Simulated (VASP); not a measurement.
# NiTe2 (P-3m1) in VASP: further runs

NiTe2 is run at these levels: PBEsol; tasks: single point.

All numbers are computed with VASP 6.6.1; they aren't measurements. Logs are shortened: lines on timing, memory, paths and dates and some standing lists are left out, and cuts for length are marked.

### 1 The cell of the first run

The structure is trigonal, space group P-3m1 (No. 164). Conventional cell: a = 3.834 Å, b = 3.834 Å, c = 5.162 Å, α = 90.00°, β = 90.00°, γ = 120.00°. Within 3.4 Å of Ni (site symmetry -3m) lie 6 Te at 2.56 Å. Within 3.5 Å of Te (site symmetry 3m) lie 3 Ni at 2.56 Å and 6 Te at 3.40 Å.

### 2 Single point, PBEsol, collinear spin, ferromagnetic start

Input file INCAR:

```
SYSTEM = NiTe2
ALGO = Normal ; EDIFF = 1E-7
ENCUT = 520 ; GGA = PS
ISIF = 2 ; ISMEAR = 1
ISPIN = 2 ; LASPH = .True.
LCHARG = .False. ; LMAXMIX = 4
LORBIT = 11 ; LREAL = .False.
LWAVE = .False. ; MAGMOM = 1.5 0 0
NBANDS = 22 ; NELM = 150
PREC = Accurate ; SIGMA = 0.1
```

Input file KPOINTS:

```
k-points
0
Gamma
  7 7 5
  0 0 0
```

Input file POSCAR:

```
NiTe2
1.0
    3.8338665187      0.0000000000      0.0000000000
   -1.9169332593      3.3202257999      0.0000000000
    0.0000000000      0.0000000000      5.1617168978
Ni Te
1 2
Direct
    0.0000000000      0.0000000000      0.0000000000
    0.3333333339      0.6666666661      0.2499060512
    0.6666666661      0.3333333339      0.7500939488
```

Potentials or basis: VASP PAW PBE potentials, release 64 (Ni, Te).

The run is started by

```console
> cat potpaw_PBE.64/Ni/POTCAR potpaw_PBE.64/Te/POTCAR > POTCAR
> mpirun -np 1 vasp_std > vasp.out
```

OUTCAR:

```text
SYSTEM = NiTe2
   EDIFF = 1E-7
   ENCUT = 520
   GGA = PS
   ISIF = 2
   ISMEAR = 1
   ISPIN = 2
   LASPH = .True.
   LORBIT = 11
   LREAL = .False.
   NELM = 150
   PREC = Accurate

 ion  position               nearest neighbor table
   1  0.000  0.000  0.000-   2 2.56   3 2.56   3 2.56   2 2.56   2 2.56   3 2.56
   2  0.333  0.667  0.250-   1 2.56   1 2.56   1 2.56   3 3.40   3 3.40   3 3.40   3 3.40   3 3.40
                             3 3.40
   3  0.667  0.333  0.750-   1 2.56   1 2.56   1 2.56   2 3.40   2 3.40   2 3.40   2 3.40   2 3.40
                             2 3.40

  LATTYP: Found a hexagonal cell.
 ALAT       =     3.8338665187
 C/A-ratio  =     1.3463475769

  Lattice vectors:

 A1 = (   3.8338665187,   0.0000000000,   0.0000000000)
 A2 = (  -1.9169332593,   3.3202257999,   0.0000000000)
 A3 = (   0.0000000000,   0.0000000000,   5.1617168978)

Analysis of symmetry for initial positions (statically):
=====================================================================
 Subroutine PRICEL returns:
 Original cell was already a primitive cell.

 Routine SETGRP: Setting up the symmetry group for a
 hexagonal supercell.

 Subroutine GETGRP returns: Found 12 space group operations
 (whereof 12 operations were pure point group operations)
 out of a pool of 24 trial point group operations.

The static configuration has the point symmetry D_3d.

Analysis of symmetry for dynamics (positions and initial velocities):
=====================================================================
 Subroutine PRICEL returns:
 Original cell was already a primitive cell.

 Routine SETGRP: Setting up the symmetry group for a
 hexagonal supercell.

 Subroutine GETGRP returns: Found 12 space group operations
 (whereof 12 operations were pure point group operations)
 out of a pool of 24 trial point group operations.

The dynamic configuration has the point symmetry D_3d.

Analysis of structural, dynamic, and magnetic symmetry:
=====================================================================
 Subroutine PRICEL returns:
 Original cell was already a primitive cell.

 Routine SETGRP: Setting up the symmetry group for a
 hexagonal supercell.

 Subroutine GETGRP returns: Found 12 space group operations
 (whereof 12 operations were pure point group operations)
 out of a pool of 24 trial point group operations.

[... 124 lines left out ...]
  Fermi-wavevector in a.u.,A,eV,Ry     =   1.136797  2.148234 17.582900  1.292307
  Thomas-Fermi vector in A             =   2.273502
   LORBIT       =     11    0 simple, 1 ext, 2 COOP (PROOUT), +10 PAW based schemes
   GGA     = PS    functional components
   LHFCALC =     F    Hartree Fock is set to
   AEXX    =    0.0000 exact exchange contribution
   IVDW    =     0    specifies the selected vdW correction
   LEPSILON=     F    determine dielectric tensor
   LRPA    =     F    only Hartree local field effects (RPA)
 spin polarized calculation
 Methfessel and Paxton  Order N= 1 SIGMA  =   0.10
  energy-cutoff  :      520.00
  volume of cell :       65.71
 maximum number of plane-waves:      1793
 NGX is ok and might be reduce to    30
   NGX = 15   NGY = 15   NGZ = 19

 number of electron      22.0000002 magnetization      -0.0000805

 number of electron      22.0000002 magnetization       0.0000453

 Free energy of the ion-electron system (eV)
  ---------------------------------------------------
  ext. energy  EPLUGINS =         0.00000000
  ---------------------------------------------------
  free energy    TOTEN  =       -13.99601295 eV

  energy without entropy =      -13.99726474  energy(sigma->0) =      -13.99643021

 E-fermi :   8.4899     XC(G=0): -10.7512

 val. band max:        8.4334052005   @ k =   0.1429   0.0000   0.4000
 cond. band min:       8.4900469050   @ k =   0.0000   0.1429   0.4000
 fundamental gap:      0.0566417045
 Fermi energy:         8.4898736262

 spin component 1

 k-point     1 :       0.0000    0.0000    0.0000
  band No.  band energies     occupation
      1      -5.5707      1.00000
      2      -1.9047      1.00000
      3       2.2033      1.00000
      4       4.7171      1.00000
      5       4.7171      1.00000
      6       6.2654      1.00000
[... 589 lines left out ...]
     21      19.4842      0.00000
     22      19.9722      0.00000

 [... further k-points ...]

 spin component 2

 k-point     1 :       0.0000    0.0000    0.0000
  band No.  band energies     occupation
      1      -5.5707      1.00000
      2      -1.9047      1.00000
      3       2.2033      1.00000
      4       4.7171      1.00000
      5       4.7171      1.00000
      6       6.2655      1.00000
[... 589 lines left out ...]
     21      19.4842      0.00000
     22      19.9722      0.00000

 [... further k-points ...]

------------------------ aborting loop because EDIFF is reached ----------------------------------------

  FORCE on cell =-STRESS in cart. coord.  units (eV):
  Direction    XX          YY          ZZ          XY          YZ          ZX
  --------------------------------------------------------------------------------------
  -------------------------------------------------------------------------------------
  Total        0.0368150      0.0368150     -0.0112294      0.0000000     -0.0000000     -0.0000000
  in kB        0.8977110      0.8977110     -0.2738231      0.0000000     -0.0000000     -0.0000000
  external PRESSURE =       0.5071997 kB  Pullay stress =       0.0000000 kB

 VOLUME and BASIS-vectors are now :
 -----------------------------------------------------------------------------
  energy-cutoff  :      520.00
  volume of cell :       65.71
      direct lattice vectors                 reciprocal lattice vectors
     3.833866519  0.000000000  0.000000000     0.260833285  0.150592168  0.000000000
    -1.916933259  3.320225800  0.000000000     0.000000000  0.301184335  0.000000000
     0.000000000  0.000000000  5.161716898     0.000000000  0.000000000  0.193733988

 POSITION                                       TOTAL-FORCE (eV/Angst)
 -----------------------------------------------------------------------------------
      0.00000      0.00000      0.00000        -0.000000      0.000000      0.000000
      0.00000      2.21348      1.28994         0.000000      0.000000      0.003506
      1.91693      1.10674      3.87177        -0.000000     -0.000000     -0.003506
 -----------------------------------------------------------------------------------
    total drift:                                0.000000      0.000000      0.000000

  FREE ENERGIE OF THE ION-ELECTRON SYSTEM (eV)
  ---------------------------------------------------
  free  energy   TOTEN  =       -13.9960129528 eV

  energy  without entropy=      -13.9972647390  energy(sigma->0) =      -13.99643021

 total charge

# of ion       s       p       d       tot
------------------------------------------
    1        0.451   0.525   8.416   9.392
    2        1.404   1.864   0.068   3.336
    3        1.404   1.864   0.068   3.336
--------------------------------------------------
tot          3.258   4.254   8.552  16.065

 magnetization (x)

# of ion       s       p       d       tot
------------------------------------------
    1       -0.000  -0.000   0.000   0.000
    2       -0.000  -0.000  -0.000  -0.000
    3       -0.000  -0.000  -0.000  -0.000
--------------------------------------------------
tot         -0.000  -0.000   0.000  -0.000
```

OSZICAR:

```text
N       E                     dE             d eps       ncg     rms          rms(c)
DAV:   1     0.117225290677E+03    0.11723E+03   -0.85781E+03  2816   0.907E+02
DAV:   2    -0.589912904071E+01   -0.12312E+03   -0.11536E+03  2966   0.208E+02
DAV:   3    -0.147372439621E+02   -0.88381E+01   -0.86546E+01  3494   0.600E+01
DAV:   4    -0.149425276676E+02   -0.20528E+00   -0.20502E+00  3436   0.885E+00
DAV:   5    -0.149481860465E+02   -0.56584E-02   -0.56582E-02  3558   0.158E+00    0.165E+01
DAV:   6    -0.198495190397E+02   -0.49013E+01   -0.34909E+01  3306   0.976E+01    0.232E+01
DAV:   7    -0.141734518487E+02    0.56761E+01   -0.79372E+00  3630   0.591E+01    0.606E+00
DAV:   8    -0.141237259517E+02    0.49726E-01   -0.20660E+00  3766   0.226E+01    0.467E+00
DAV:   9    -0.139953094774E+02    0.12842E+00   -0.75480E-01  3570   0.123E+01    0.192E+00
DAV:  10    -0.139979741850E+02   -0.26647E-02   -0.23507E-02  3416   0.101E+00    0.138E+00
DAV:  11    -0.139966187538E+02    0.13554E-02   -0.24888E-03  3624   0.685E-01    0.732E-01
DAV:  12    -0.139961467595E+02    0.47199E-03   -0.12327E-03  4016   0.457E-01    0.317E-01
DAV:  13    -0.139960955203E+02    0.51239E-04   -0.12787E-04  4250   0.984E-02    0.200E-01
DAV:  14    -0.139960278702E+02    0.67650E-04   -0.72894E-05  3604   0.134E-01    0.907E-02
DAV:  15    -0.139960139390E+02    0.13931E-04   -0.33333E-05  4262   0.786E-02    0.260E-02
DAV:  16    -0.139960129056E+02    0.10334E-05   -0.58576E-06  4512   0.231E-02    0.529E-03
DAV:  17    -0.139960129528E+02   -0.47261E-07   -0.41128E-07  3210   0.448E-03
   1 F= -.13996013E+02 E0= -.13996430E+02  d E =0.125179E-02  mag=     0.0000
```

Wall time 3.7 min (1 thread of Intel Xeon 8259CL, shared host); peak memory 0.25 GiB.

Results:

| Item | Value |
| --- | --- |
| Free energy | -13.9960 eV |
| Pressure | 0.1 GPa |
| Largest force | 0.004 eV/Å |
| Band gap on the k mesh | zero (filled and empty bands overlap) |
| Net moment | 0.00 μB per cell |
| Valence electrons inside the program's atomic spheres | Ni 9.39; Te 3.34 |

Forces in eV/Å, atoms in the order of the input:
```
Ni   0.000  0.000  0.000
Te   0.000  0.000  0.004
Te   0.000  0.000 -0.004
```

Stress tensor (GPa, compression positive):
```
 0.09  0.00  0.00
 0.00  0.09  0.00
 0.00  0.00 -0.03
```

Caveat: the moments typed at the start vanished in this run; the PAW data sets were made with another functional, which shifts forces and pressure a little; spin-orbit coupling is left out, which moves the levels of the heavy elements.

### 3 Single point, PBEsol, collinear spin, ferromagnetic start

This run uses another cell than the first one, of 22.79 Å³/atom.

Input file INCAR:

```
PREC = Accurate
ENCUT = 520
EDIFF = 1E-6
ISMEAR = 1
SIGMA = 0.1
LREAL = False
LASPH = True
NELM = 150
ALGO = Normal
ISIF = 2
LWAVE = False
LCHARG = False
ISPIN = 2
MAGMOM = 1.5 0 0
LORBIT = 11
LMAXMIX = 4
GGA = PS
NBANDS = 22
```

Input file KPOINTS:

```
Automatic mesh
0
Gamma
  7 7 5
```

Input file POSCAR:

```
NiTe2
1.0
    3.8610000000      0.0000000000      0.0000000000
   -1.9305000000      3.3437240800      0.0000000000
    0.0000000000      0.0000000000      5.2970000000
Ni Te
1 2
Direct
    0.0000000000      0.0000000000      0.0000000000
    0.3333333333      0.6666666667      0.2500000000
    0.6666666667      0.3333333333      0.7500000000
```

Potentials or basis: VASP PAW PBE potentials, release 64 (Ni, Te).

The run is started by

```console
> cat potpaw_PBE.64/Ni/POTCAR potpaw_PBE.64/Te/POTCAR > POTCAR
> mpirun -np 1 vasp_std > vasp.out
```

It took 3.6 min on 1 thread of Intel Xeon 8259CL, shared host; peak memory 0.25 GiB.

The run converged. Its results:

```
Free energy                                           : -13.9670 eV
Pressure                                              : -3.2 GPa
Largest force                                         : 0.295 eV/Å
Band gap on the k mesh                                : zero (filled and empty bands overlap)
Net moment                                            : 0.00 μB per cell
Valence electrons inside the program's atomic spheres : Ni 9.32; Te 3.31
```

Forces on the atoms (eV/Å):
```
Ni   0.000  0.000  0.000
Te   0.000  0.000 -0.295
Te   0.000  0.000  0.295
```

Stress tensor (GPa, compression positive):
```
-2.92  0.00  0.00
 0.00 -2.92  0.00
 0.00  0.00 -3.65
```

Levels at points of the mesh, in eV from the Fermi level:
Spin up:
| k point | band 7 | band 8 | band 9 | band 10 | band 11 | band 12 | band 13 | band 14 | band 15 | band 16 |
| --- | --- | --- | --- | --- | --- | --- | --- | --- | --- | --- |
| (0.00, 0.00, 0.00) | -2.09 | -1.63 | 0.34 | 0.34 | 0.96 | 0.96 | 2.32 | 3.56 | 5.42 | 6.42 |
Spin down:
| k point | band 9 | band 10 | band 11 | band 12 | band 13 | band 14 |
| --- | --- | --- | --- | --- | --- | --- |
| (0.00, 0.00, 0.00) | 0.34 | 0.34 | 0.96 | 0.96 | 2.32 | 3.56 |

Caveat: the cell stands under tension; the moments typed at the start vanished in this run; the PAW data sets were made with another functional, which shifts forces and pressure a little; spin-orbit coupling is left out, which moves the levels of the heavy elements.

The gap in the log of VASP goes by the Fermi energy; the results here count the filled bands.